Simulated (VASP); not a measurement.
**Ca7SbF16 (a cell with a defect) (Fluorite): electric field gradients with PBE**

Crystal: Ca7SbF16 (a cell with a defect) (Fluorite).

```
CELL_PARAMETERS angstrom
0.00000 5.46200 5.46200
5.46200 0.00000 5.46200
5.46200 5.46200 0.00000
ATOMIC_POSITIONS crystal
Sb 0.00000 0.00000 0.00000
Ca 0.00000 0.00000 0.50000
Ca 0.00000 0.50000 0.00000
Ca 0.00000 0.50000 0.50000
Ca 0.50000 0.00000 0.00000
Ca 0.50000 0.00000 0.50000
Ca 0.50000 0.50000 0.00000
Ca 0.50000 0.50000 0.50000
F 0.12500 0.12500 0.12500
F 0.12500 0.12500 0.62500
F 0.12500 0.62500 0.12500
F 0.12500 0.62500 0.62500
F 0.62500 0.12500 0.12500
F 0.62500 0.12500 0.62500
F 0.62500 0.62500 0.12500
F 0.62500 0.62500 0.62500
F 0.37500 0.37500 0.37500
F 0.37500 0.37500 0.87500
F 0.37500 0.87500 0.37500
F 0.37500 0.87500 0.87500
F 0.87500 0.37500 0.37500
F 0.87500 0.37500 0.87500
F 0.87500 0.87500 0.37500
F 0.87500 0.87500 0.87500
```

```json
{"Program": "VASP 6.6.1", "Task": "electric field gradients", "Functional": "PBE", "Potentials or basis": "VASP PAW PBE potentials, release 64 (Sb, Ca_sv, F)", "Cutoff": "520 eV", "k mesh": "3 × 3 × 3", "Occupations": "fermi-dirac, width 0.01 eV", "Spin": "no spin polarisation", "Dipole correction": "no", "Charge": "1", "Further INCAR settings": "LREAL = Auto; ALGO = Fast; EDIFF = 1e-08; NBANDS = 112; NELECT = 186.0"}
```

```yaml
Largest_force: 0.552 eV/Å
Band_gap_on_the_k_mesh: 5.24 eV, direct
```

Forces in eV/Å, atoms in the order of the input:
```
Sb   0.000  0.000  0.000
Ca   0.000  0.000  0.000
Ca   0.000  0.000  0.000
Ca   0.000  0.000  0.000
Ca   0.000  0.000  0.000
Ca   0.000  0.000  0.000
Ca   0.000  0.000  0.000
Ca   0.000  0.000  0.000
F   -0.319 -0.319 -0.319
F    0.319  0.319 -0.319
F    0.319 -0.319  0.319
F    0.122 -0.122 -0.122
F   -0.319  0.319  0.319
F   -0.122  0.122 -0.122
F   -0.122 -0.122  0.122
F    0.122  0.122  0.122
F   -0.122 -0.122 -0.122
F    0.122  0.122 -0.122
F    0.122 -0.122  0.122
F    0.319 -0.319 -0.319
F   -0.122  0.122  0.122
F   -0.319  0.319 -0.319
F   -0.319 -0.319  0.319
F    0.319  0.319  0.319
```

Levels at points of the mesh, in eV from the valence-band top:
| k point | band 90 | band 91 | band 92 | band 93 | band 94 | band 95 | band 96 | band 97 |
| --- | --- | --- | --- | --- | --- | --- | --- | --- |
| (0.00, 0.00, 0.00) | -0.86 | -0.76 | -0.76 | -0.13 | 5.49 | 5.49 | 5.49 | 7.05 |

Electric field gradients, principal values (V/Å²):
```
atom      Vxx      Vyy     Vzz
1 Sb    0.000    0.000   0.000
2 Ca    1.158    5.835  -6.992
3 Ca    1.158    5.835  -6.992
4 Ca    1.158    5.835  -6.993
5 Ca    1.158    5.835  -6.992
6 Ca    1.158    5.835  -6.993
7 Ca    1.158    5.835  -6.993
8 Ca    0.000    0.000  -0.001
 9 F  -21.354  -21.354  42.709
10 F  -21.354  -21.359  42.713
11 F  -21.354  -21.359  42.713
12 F    0.395    0.399  -0.794
13 F  -21.354  -21.359  42.713
14 F    0.395    0.399  -0.794
15 F    0.395    0.399  -0.794
16 F    0.399    0.399  -0.798
17 F    0.399    0.399  -0.798
18 F    0.395    0.399  -0.794
19 F    0.395    0.399  -0.794
20 F  -21.354  -21.359  42.713
21 F    0.395    0.399  -0.794
22 F  -21.354  -21.359  42.713
23 F  -21.354  -21.359  42.713
24 F  -21.354  -21.354  42.709
```

Run time: 12 min on 1 thread of AMD EPYC 9R45 96-Core Processor (Zen 5), with other jobs on the host, peak memory 0.51 GiB.

Caveat: the cell carries a net charge on a neutralising background, which shifts energy and pressure; the cell is charged against a uniform background, so pressure and absolute levels hang on convention; spin-orbit coupling is left out, which moves the levels of the heavy elements.
